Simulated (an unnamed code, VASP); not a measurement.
# Al17H48 (start site: Al_i (6-fold void)) in two plane-wave programs, part 2 of 2

Wanted: the spread between two codes on one cell, functional and k mesh. The cell is taken from a series of runs on this material, whose earlier steps may have relaxed, scaled, displaced or heated it; both programs get it as it stands.

VASP 6.6.1 and the unnamed code.

So far. Step 3 (VASP: single point, PBEsol, pair 1): The run ends at a pressure of 0.83 GPa, with forces up to 1.8 eV/Å.

## 5. The unnamed code: single point, PBEsol, pair 2

Level of this step: the unnamed code beside VASP: Kohn-Sham DFT, plane waves, PBEsol (unnamed code).

A single point takes one fixed geometry, so differences don't come from the geometry; what else differs is listed under the comparison.

The cell is taken from a series of runs on this material, whose earlier steps may have relaxed, scaled, displaced or heated it; both programs get it as it stands.

Input file input.yaml:

```yaml
crystal:
  checkpoint: "../qp3.relax_smeared.run"
  host: checkpoint
basis:
  ecutwfc: 420
  xc_grid: 2
hamiltonian:
  xc: pbesol
kpoints:
  mp_grid: { grid: [2, 2, 2], shift: [0.5, 0.5, 0.5] }
scf:
  occupations: { method: fermi_dirac, width: 0.01 }
  max_iter: 60
output:
  forces: true
  eigenvalues: true
  charged_corrections: { defect_position: [0.93009, 0.93009, 0.93009] }
checkpoint:
  read: "../qp3.relax_smeared.run"
  write: "../qp3.point_neutral.run"
  compress: false
  write_wavefunctions: false
  write_every: 100000
magnetization:
  spin_polarized: true
  initial_magnetization: 1
  spin_locking: { lock_magnetization: hard }
```

On the command line:

```console
$ dft run input.yaml --threads 4 --pin off --max-ram 7536MiB --backend cpu --events-out ev --progress --plain --runs-dir out
```

Numbers of over 12 decimals in the logs are rounded to 6 here.

The log of the run:

```text
[...]
Crystal: 65 atoms, lattice volume = 734.122 Å³
Basis set: ecut = 420 eV, 14363 PW (Γ), exchange–correlation on 128×128×128 points (8 copies of the dense FFT grid, shifted against one another)
Bands: 115, of which v1, the nominal top of the filled ones, is band 50 counted from 1 (49 counted from 0)
Symmetry: 1 space group operations
[...]
k-points: 4 of 8 (time reversal used)
[...]
max |Σ_I F_I| component: 4.31e-6 eV/Å
--- Band table (eV; the first three rows and the last of 8) ---
  k-point 0 ↑: bands = [... 46 lower, -0.4320, -0.4154, 2.6769, 3.1903, 3.2118, 3.5110, 3.5156, 3.5305, ... 61 higher]
  k-point 1 ↑: bands = [... 46 lower, -0.4848, -0.4436, 2.8851, 3.1217, 3.2694, 3.3268, 3.6084, 3.6403, ... 61 higher]
  k-point 2 ↑: bands = [... 46 lower, -0.4698, -0.4535, 2.8977, 3.1409, 3.2628, 3.3188, 3.6151, 3.6362, ... 61 higher]
  k-point 3 ↓: bands = [... 46 lower, -0.4615, -0.4206, 2.9558, 3.2079, 3.3350, 3.3929, 3.6771, 3.7119, ... 61 higher]
[key lines of the parts left out:]
Free energy (F): -9661.733768 eV
Fermi energy:    3.190875 (↑ 3.201004, ↓ 3.084678) eV
```

The job ended after 49 s (4 threads of Arm Neoverse V1, shared host; peak memory 2 GiB).

## 6. VASP: single point, PBEsol, pair 2

The same cell, functional, mesh and smearing now go to VASP, with its own data sets.

Input file INCAR:

```
SYSTEM = Al17H48
PREC = Accurate
ENCUT = 400
EDIFF = 1E-06
NELM = 200
ISMEAR = -1
SIGMA = 0.01
LREAL = Auto
ALGO = Normal
GGA = PS
NBANDS = 96
ISPIN = 2
MAGMOM = 0.01 0.01 0.01 0.01 0.01 0.01 0.01 0.01 0.01 0.01 0.01 0.01 0.01 0 0.01 0 0 0 0 0 0 0.01 0 0 0 0 0 0 0 0 0 0 0 0 0 0 0 0 0 0.01 0 0 0 0 0 0 0 0 0 0 0 0 0 0 0 0 0 0 0 0 0 0 0 0 0
LORBIT = 11
LWAVE = .FALSE.
LCHARG = .FALSE.
ISIF = 2
ISYM = 0
NUPDOWN = 1
LASPH = .TRUE.
GGA_COMPAT = .FALSE.
KPAR = 4
```

Input file POSCAR:

```
Al17H48
1.0
    9.0210275710      0.0000000000      0.0000000000
    0.0000000000      9.0210275710      0.0000000000
    0.0000000000      0.0000000000      9.0210275710
Al H
17 48
Direct
    0.1391724624      0.3861542911      0.8847406871
    0.1389595674      0.8840890154      0.3864045831
    0.6164866451      0.3682714098      0.3692462874
    0.5825147611      0.8521032721      0.8513892864
    0.3850860899      0.1394878973      0.8848880467
    0.3689545049      0.6166276093      0.3697827770
    0.8840301338      0.1394263011      0.3859152134
    0.8543863128      0.5873282100      0.8551291576
    0.3683715805      0.3682677407      0.6173223867
    0.3855592476      0.8841111463      0.1397738548
    0.8839105526      0.3861455587      0.1399972473
    0.8503798928      0.8518851107      0.5831183902
    0.1297078404      0.1304728400      0.6520606268
    0.1309185749      0.6501335949      0.1317703784
    0.6511724189      0.1305052993      0.1305335264
    0.6063595127      0.6043730178      0.6073211986
    0.8825524344      0.8852257253      0.8832907495
    0.0159317828      0.0161366866      0.3294591270
    0.0057088067      0.5050906718      0.7961307851
    0.5015749434      0.0048061876      0.7949168935
    0.4924733372      0.4922867999      0.2951978901
    0.9876078119      0.9877254502      0.7647133728
    0.9847915726      0.5419462239      0.1855168414
    0.5426984827      0.9839782126      0.1836260453
    0.4907475072      0.4890211952      0.6950331890
    0.0154649049      0.3295262270      0.0162915481
    0.0034268673      0.7953232749      0.5022907699
    0.4919345584      0.2939914387      0.4927957040
    0.5015266717      0.7953495909      0.0042975656
    0.9830800594      0.1828059725      0.5436579607
    0.9823862476      0.7562999315      0.9832968072
    0.5427168466      0.1829970210      0.9840101187
    0.4906982002      0.6924561066      0.4915972559
    0.3286040007      0.0161563411      0.0167494990
    0.2943548756      0.4922783433      0.4932950100
    0.7939964805      0.0046140117      0.5021848353
    0.7954047600      0.5051181867      0.0064945064
    0.1827588432      0.9839102445      0.5435845045
    0.1846017407      0.5419957064      0.9855898022
    0.7632994941      0.9874367255      0.9881363355
    0.6940725805      0.4890023607      0.4916841795
    0.2742324458      0.2747534017      0.9629118593
    0.2473599262      0.7441959096      0.4491597834
    0.7438332115      0.2469542148      0.4488964867
    0.7366383463      0.7404597867      0.9147254742
    0.2417794228      0.2425884453      0.5535243777
    0.2469188375      0.7793879116      0.0571077745
    0.7786213969      0.2490309534      0.0566927861
    0.7288614960      0.7301672561      0.5257078483
    0.2481288697      0.4485667962      0.7452638120
    0.2744883415      0.9617507813      0.2753315982
    0.7444737837      0.4485556935      0.2490191771
    0.7374442140      0.9178080944      0.7380847283
    0.2471047463      0.0567586147      0.7802395124
    0.2430326060      0.5523584992      0.2438340764
    0.7794397084      0.0567403341      0.2478137535
    0.7321272501      0.5290025786      0.7328698423
    0.4480450456      0.2470388937      0.7446984321
    0.4483177128      0.7442778727      0.2482694895
    0.9620355171      0.2747084823      0.2750717386
    0.9140942009      0.7405355371      0.7373639752
    0.0558920486      0.2490508387      0.7794635674
    0.0562646189      0.7793595905      0.2477843117
    0.5527085123      0.2426103002      0.2426563613
    0.5250825017      0.7304076694      0.7297539580
```

Input file KPOINTS:

```
Points of the shifted mesh
8
Reciprocal
 0.2500000000  0.2500000000  0.2500000000 1
 0.2500000000  0.2500000000  0.7500000000 1
 0.2500000000  0.7500000000  0.2500000000 1
 0.2500000000  0.7500000000  0.7500000000 1
 0.7500000000  0.2500000000  0.2500000000 1
 0.7500000000  0.2500000000  0.7500000000 1
 0.7500000000  0.7500000000  0.2500000000 1
 0.7500000000  0.7500000000  0.7500000000 1
```

The projector-augmented-wave data sets are Al and H (PBE family, release 64).

On the command line:

```console
$ mpirun -np 8 vasp_std
```

The log of the run:

```text
[banner, memory and clock lines left out]
running    8 mpi-ranks, on    1 nodes
[...]
[... a notice as in an earlier step ...]

 [... a notice as in an earlier step ...]

 LDA part: xc-table for (Slater+PW92), standard interpolation
 POSCAR, INCAR and KPOINTS ok, starting setup
[...]
entering main loop
       N       E                     dE             d eps       ncg     rms          rms(c)
DAV:   1     0.932706600401E+02    0.93271E+02   -0.29349E+04  3072   0.658E+02
DAV:   2    -0.211384521922E+03   -0.30466E+03   -0.28844E+03  3720   0.129E+02
DAV:   3    -0.233022726752E+03   -0.21638E+02   -0.21425E+02  3888   0.341E+01
DAV:   4    -0.233426023567E+03   -0.40330E+00   -0.40280E+00  4040   0.499E+00
[...]
DAV:  16    -0.221002214279E+03   -0.53546E-05   -0.42218E-06  3600   0.506E-03    0.252E-03
DAV:  17    -0.221002215990E+03   -0.17108E-05   -0.14860E-06  2728   0.281E-03    0.107E-03
DAV:  18    -0.221002216412E+03   -0.42280E-06   -0.29143E-07  2760   0.156E-03
   1 F= -.22100222E+03 E0= -.22100073E+03  d E =-.296780E-02  mag=     1.0000
```

OUTCAR, selected parts (step 6):

```text
  FREE ENERGIE OF THE ION-ELECTRON SYSTEM (eV)
  ---------------------------------------------------
  free  energy   TOTEN  =      -221.0022164124 eV

  energy  without entropy=     -220.9992486082  energy(sigma->0) =     -221.00073251

 magnetization (x)
# of ion       s       p       d       tot
------------------------------------------
    1        0.012   0.005   0.000   0.018
    2        0.011   0.005   0.000   0.016
    3        0.011   0.007   0.000   0.018
    4        0.024   0.010   0.000   0.034
    5        0.011   0.006   0.000   0.018
    6        0.012   0.006   0.000   0.019
    7        0.011   0.006   0.000   0.018
    8        0.019   0.008   0.000   0.027
    9        0.011   0.007   0.000   0.018
   10        0.011   0.005   0.000   0.016
   11        0.012   0.005   0.000   0.018
   12        0.025   0.010   0.000   0.034
   13        0.013   0.005   0.000   0.018
[...]
--------------------------------------------------
tot          0.223   0.136   0.000   0.359

[... 1 further part left out ...]
```

The run ends at a pressure of 1.40 GPa, with forces up to 1.1 eV/Å.

## 7. Side by side

Compared:

```
                             quantity  unnamed  VASP  difference
total moment, fixed by the input (μB)    1.00  1.00        0.00
```

Forces on 7 of the 65 atoms, those with the largest forces and the largest differences (eV/Å; atoms numbered as in POSCAR):

```
atom        unnamed x, y, z           VASP x, y, z
 Al8    0.383, 0.721, 0.382    0.383, 0.725, 0.382
Al13  -0.743, -0.750, 0.353  -0.743, -0.751, 0.353
Al14  -0.743, 0.305, -0.742  -0.742, 0.304, -0.742
Al15  0.349, -0.750, -0.742  0.349, -0.750, -0.742
 H22   0.446, 0.414, -0.633   0.452, 0.420, -0.639
 H31   0.394, -0.660, 0.396   0.399, -0.664, 0.402
 H40   -0.635, 0.411, 0.445   -0.640, 0.417, 0.451
```

The forces differ by 3.1 meV/Å r.m.s., which is 1.2 % of the r.m.s. force of 0.250 eV/Å (both taken over all components).

## 8. The unnamed code: single point, PBEsol, pair 3

With cell and atoms fixed, the geometry can't cause a difference; cores, projectors, grids and the points listed under the comparison can.

The cell is taken from a series of runs on this material, whose earlier steps may have relaxed, scaled, displaced or heated it; both programs get it as it stands.

input.yaml, the sections that differ from step 5:

```yaml
crystal:
  checkpoint: "../qp3_M2.relax.run"
  host: checkpoint
checkpoint:
  read: "../qp3_M2.relax.run"
  write: "../qp3_M2.point_neutral.run"
  compress: false
  write_wavefunctions: false
  write_every: 100000
# basis, hamiltonian, kpoints, scf, output, magnetization: as in step 5
```

On the command line:

```console
$ dft run input.yaml --threads 4 --pin off --max-ram 7536MiB --backend cpu --events-out ev --progress --plain --runs-dir out
```

The log of the run:

```text
[...]
Crystal: 65 atoms, lattice volume = 734.122 Å³
Basis set: ecut = 420 eV, 14363 PW (Γ), exchange–correlation on 128×128×128 points (8 copies of the dense FFT grid, shifted against one another)
Bands: 115, of which v1, the nominal top of the filled ones, is band 50 counted from 1 (49 counted from 0)
Symmetry: 1 space group operations
[...]
k-points: 4 of 8 (time reversal used)
[...]
max |Σ_I F_I| component: 2.35e-5 eV/Å
--- Band table (eV; the first three rows and the last of 8) ---
  k-point 0 ↑: bands = [... 46 lower, -0.4636, -0.3859, 1.5760, 3.2865, 3.2916, 3.4390, 3.6661, 3.6745, ... 61 higher]
  k-point 1 ↑: bands = [... 46 lower, -0.4741, -0.4376, 1.6477, 3.2848, 3.3334, 3.3886, 3.5924, 3.6509, ... 61 higher]
  k-point 2 ↑: bands = [... 46 lower, -0.4722, -0.4384, 1.6463, 3.2809, 3.3309, 3.3904, 3.5976, 3.6518, ... 61 higher]
  k-point 3 ↓: bands = [... 46 lower, -0.4505, -0.4144, 1.6812, 3.3851, 3.4150, 3.4293, 3.6608, 3.7274, ... 61 higher]
[key lines of the parts left out:]
Free energy (F): -9663.944639 eV
Fermi energy:    3.299940 (↑ 3.299966, ↓ 2.525197) eV
```

The job ended after 52 s (4 threads of Arm Neoverse V1, shared host; peak memory 2 GiB).

## 9. VASP: single point, PBEsol, pair 3

The same cell, functional, mesh and smearing now go to VASP, with its own data sets.

Input file INCAR:

```
SYSTEM = Al17H48
PREC = Accurate
ENCUT = 400
EDIFF = 1E-06
NELM = 200
ISMEAR = -1
SIGMA = 0.01
LREAL = Auto
ALGO = Normal
GGA = PS
NBANDS = 96
ISPIN = 2
MAGMOM = 0.01 0.01 0 0.01 0.01 0 0.01 0.01 0 0.01 0.01 0.01 0.01 0.01 0.01 0.01 0 0 0 0 0 0 0 0 0 0 0 0 0 0 0 0 0 0 0 0 0 0 0 0.01 0 0 0 0 0.01 0 0 0 0 0 0 0 0.01 0 0 0 0 0 0 0 0.01 0 0 0 0
LORBIT = 11
LWAVE = .FALSE.
LCHARG = .FALSE.
ISIF = 2
ISYM = 0
NUPDOWN = 1
LASPH = .TRUE.
GGA_COMPAT = .FALSE.
KPAR = 4
```

Input file POSCAR:

```
Al17H48
1.0
    9.0210275710      0.0000000000      0.0000000000
    0.0000000000      9.0210275710      0.0000000000
    0.0000000000      0.0000000000      9.0210275710
Al H
17 48
Direct
    0.1306898016      0.3758742504      0.8769027244
    0.1346164165      0.8778294340      0.3761999995
    0.6236544417      0.3727859676      0.3756434005
    0.5975447186      0.8730294282      0.8711621159
    0.3746647315      0.1325506621      0.8788391055
    0.3765853279      0.6220263736      0.3745118515
    0.8775317501      0.1284668382      0.3753306871
    0.8738800268      0.6001710091      0.8767197059
    0.3751643932      0.3747236478      0.6234239116
    0.3756854448      0.8758708813      0.1304399541
    0.8792641590      0.3739577315      0.1332195467
    0.8762250429      0.8718983936      0.6001398908
    0.1297973598      0.1287452568      0.6284417233
    0.1283119911      0.6271027867      0.1310849617
    0.6287217958      0.1292882014      0.1285629593
    0.6216969741      0.6184519976      0.6197295882
    0.8938775026      0.8996903783      0.8982931938
    0.0000924615      0.9971822068      0.3126137896
    0.0063825717      0.5015006476      0.7947116640
    0.5026069982      0.0116066791      0.7952538435
    0.5028541116      0.4990792743      0.3012473184
    0.9948496675      0.9925051381      0.7083647122
    0.9990632896      0.5061513625      0.1990642994
    0.5160746047      0.9890651786      0.1931399381
    0.4989984753      0.4982029870      0.6991468125
    0.9991218668      0.3118406436      0.9987206093
    0.0149296794      0.7950708221      0.5057303153
    0.5008644465      0.2998514269      0.5018589798
    0.4994984853      0.7926136316      0.0045417545
    0.9912291755      0.1939126067      0.5138806515
    0.9902815808      0.7068819172      0.9992753980
    0.5084558615      0.1961422990      0.9982870250
    0.5015155294      0.6976562769      0.4970356394
    0.3125564764      0.9985822781      0.9994292969
    0.3022109686      0.5010966289      0.5006589961
    0.7948797044      0.0032294522      0.4997056103
    0.7963235669      0.5023896544      0.0128619296
    0.1980537487      0.9984903267      0.5086530930
    0.1947379846      0.5136845477      0.9921879380
    0.7085948028      0.9951334665      0.9892660050
    0.7008093002      0.4953493107      0.4999792260
    0.2524637121      0.2539642716      0.9577962520
    0.2551702797      0.7506560693      0.4467385376
    0.7493020629      0.2471723015      0.4473890254
    0.7549380320      0.7581935348      0.9378650083
    0.2518876130      0.2494923908      0.5494763341
    0.2481387538      0.7551700550      0.0542975088
    0.7614342988      0.2445152947      0.0535848421
    0.7556692873      0.7393426850      0.5523358880
    0.2506817127      0.4477159980      0.7497465138
    0.2551229889      0.9570423453      0.2532753808
    0.7510837892      0.4441706568      0.2528810757
    0.7567636574      0.9363185579      0.7548561798
    0.2447187736      0.0537768550      0.7613466544
    0.2503930781      0.5484350624      0.2521064490
    0.7569785175      0.0515596061      0.2476677833
    0.7420493565      0.5524932769      0.7549503364
    0.4461019472      0.2516129872      0.7508675416
    0.4483495615      0.7478700321      0.2489757838
    0.9577614547      0.2505010931      0.2534584129
    0.9388682673      0.7575662601      0.7608940278
    0.0531702378      0.2499622388      0.7551898090
    0.0546497922      0.7592042922      0.2480477394
    0.5495012858      0.2498435528      0.2501089258
    0.5505433145      0.7521046978      0.7392167397
```

KPOINTS is that of step 6.

On the command line:

```console
$ mpirun -np 8 vasp_std
```

The log of the run:

```text
[... set-up lines as in an earlier step ...]
 entering main loop
       N       E                     dE             d eps       ncg     rms          rms(c)
DAV:   1     0.930364923368E+02    0.93036E+02   -0.29337E+04  3072   0.658E+02
DAV:   2    -0.213233354439E+03   -0.30627E+03   -0.29058E+03  3728   0.129E+02
DAV:   3    -0.234904712360E+03   -0.21671E+02   -0.21476E+02  3920   0.341E+01
DAV:   4    -0.235301799310E+03   -0.39709E+00   -0.39660E+00  3992   0.497E+00
[...]
DAV:  16    -0.223221321899E+03   -0.15866E-04   -0.18674E-05  3480   0.101E-02    0.450E-03
DAV:  17    -0.223221323527E+03   -0.16275E-05   -0.23484E-06  3168   0.441E-03    0.215E-03
DAV:  18    -0.223221324337E+03   -0.81022E-06   -0.89460E-07  2616   0.254E-03
   1 F= -.22322132E+03 E0= -.22321759E+03  d E =-.746911E-02  mag=     1.0000
```

OUTCAR, selected parts (step 9):

```text
  FREE ENERGIE OF THE ION-ELECTRON SYSTEM (eV)
  ---------------------------------------------------
  free  energy   TOTEN  =      -223.2213243371 eV

  energy  without entropy=     -223.2138552242  energy(sigma->0) =     -223.21758978

 magnetization (x)
# of ion       s       p       d       tot
------------------------------------------
    1        0.011   0.006   0.000   0.018
    2        0.011   0.006   0.000   0.017
    3        0.007   0.005   0.000   0.012
    4        0.018   0.014   0.000   0.032
    5        0.011   0.007   0.000   0.018
    6        0.006   0.004   0.000   0.010
    7        0.012   0.007   0.000   0.019
    8        0.018   0.013   0.000   0.031
    9        0.006   0.005   0.000   0.011
   10        0.011   0.006   0.000   0.017
   11        0.012   0.007   0.000   0.019
   12        0.018   0.013   0.000   0.031
   13        0.017   0.007   0.000   0.024
[...]
--------------------------------------------------
tot          0.212   0.153   0.000   0.366

[... 1 part as in an earlier step ...]

[... 1 further part left out ...]
[key lines of the parts left out:]
E-fermi :   1.7821
```

The run ends at a pressure of 0.65 GPa, with forces up to 1.7 eV/Å.

## 10. Differences

The two programs side by side:

| quantity | unnamed code | VASP | difference |
| --- | --- | --- | --- |
| total moment, fixed by the input (μB) | 1.00 | 1.00 | 0.00 |

Forces on 9 of the 65 atoms, those with the largest forces and the largest differences (eV/Å; atoms numbered as in POSCAR):

| atom | unnamed code x, y, z | VASP x, y, z |
| --- | --- | --- |
| Al4 | 0.617, 0.274, 0.249 | 0.623, 0.275, 0.249 |
| Al8 | 0.205, 0.618, 0.239 | 0.205, 0.622, 0.239 |
| Al12 | 0.250, 0.227, 0.612 | 0.249, 0.226, 0.617 |
| Al13 | -0.548, -0.416, 0.307 | -0.549, -0.418, 0.307 |
| Al14 | -0.417, 0.319, -0.521 | -0.418, 0.319, -0.522 |
| Al15 | 0.352, -0.561, -0.446 | 0.352, -0.562, -0.448 |
| Al17 | 0.984, 0.976, 0.988 | 0.982, 0.976, 0.987 |
| H25 | -0.022, 0.012, -0.065 | -0.022, 0.012, -0.059 |
| H48 | -0.061, 0.099, 0.101 | -0.061, 0.098, 0.095 |

The forces differ by 2.7 meV/Å r.m.s., which is 1.3 % of the r.m.s. force of 0.215 eV/Å (both taken over all components).

## 11. Outcome

| Quantity | Value |
| --- | --- |
| r.m.s. force difference (single point, PBEsol, pair 1) | 1.2 % of the r.m.s. force |
| r.m.s. force difference (single point, PBEsol, pair 2) | 1.2 % of the r.m.s. force |
| r.m.s. force difference (single point, PBEsol, pair 3) | 1.3 % of the r.m.s. force |

In words: The r.m.s. force difference is 1.3 % of the r.m.s. force (single point, PBEsol, pair 3), within the 3 % picked in this series as the mark of a large difference. 6 further pairs of this series are not shown here. Such differences can come from data sets, numerical settings and the points named under the comparisons, not from the functional's error against experiment.

[Lines on the potential files, build, host, timing and source positions are cut from VASP's logs without a mark.]

[Logs are printed without paths, hosts, clocks, repeated set-up lines and the standing remarks that a program may print on its own settings, such as how far it seeks lower states.]

[Hosts, paths, dates, database ids (printed as entryN), source tags and the programs' standing remarks are cut or masked in the printed files.]

[VASP runs that did not converge can be left out without a line of their own.]
